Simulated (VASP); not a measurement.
Input of a VASP 6.6.1 run:

Contents of INCAR:

```
PREC = Accurate
ENCUT = 900
EDIFF = 1E-8
ISMEAR = 0
SIGMA = 0.05
LREAL = False
LASPH = True
NELM = 100
ALGO = Normal
ISIF = 2
LWAVE = False
LCHARG = False
ISPIN = 2
MAGMOM = 0 2
LORBIT = 11
LMAXMIX = 4
METAGGA = R2SCAN
LMIXTAU = True
NBANDS = 22
ADDGRID = False
```

The input KPOINTS:

```
Automatic mesh
0
Gamma
  14 14 8
```

POSCAR

```
ZnCo
1.0
    2.6072238118      0.0000000000      0.0000000000
   -1.3036119059      2.2579220543      0.0000000000
    0.0000000000      0.0000000000      4.1716830000
Zn Co
1 1
Direct
    0.6666666667      0.3333333333      0.0000000000
    0.0000000000      0.0000000000      0.5000000000
```

Potentials or basis: VASP PAW PBE potentials, release 64 (Zn, Co).

Run with:

```console
$ cat potpaw_PBE.64/Zn/POTCAR potpaw_PBE.64/Co/POTCAR > POTCAR
$ mpirun -np 1 vasp_std > vasp.out
```

Question: Estimate the site moments.

Answer: Zn -0.02; Co +1.87 μB.

Question: What does it give for the band gap on the k mesh?

Answer: None (metal or under the smearing width).

Question: What does it give for the net moment?

Answer: 1.78 μB per cell.

Stress tensor (GPa, compression positive):
```
-4.26  0.00  0.00
 0.00 -4.26  0.00
 0.00  0.00  2.65
```

Caveat: the PAW data sets were made with another functional, which shifts forces and pressure a little.

The r2SCAN single point behind this (2 atoms in its input) needed 12 min (wall time) on one MPI rank of Intel Xeon 6975P-C (Granite Rapids). The host was shared with other jobs, which can slow a run.
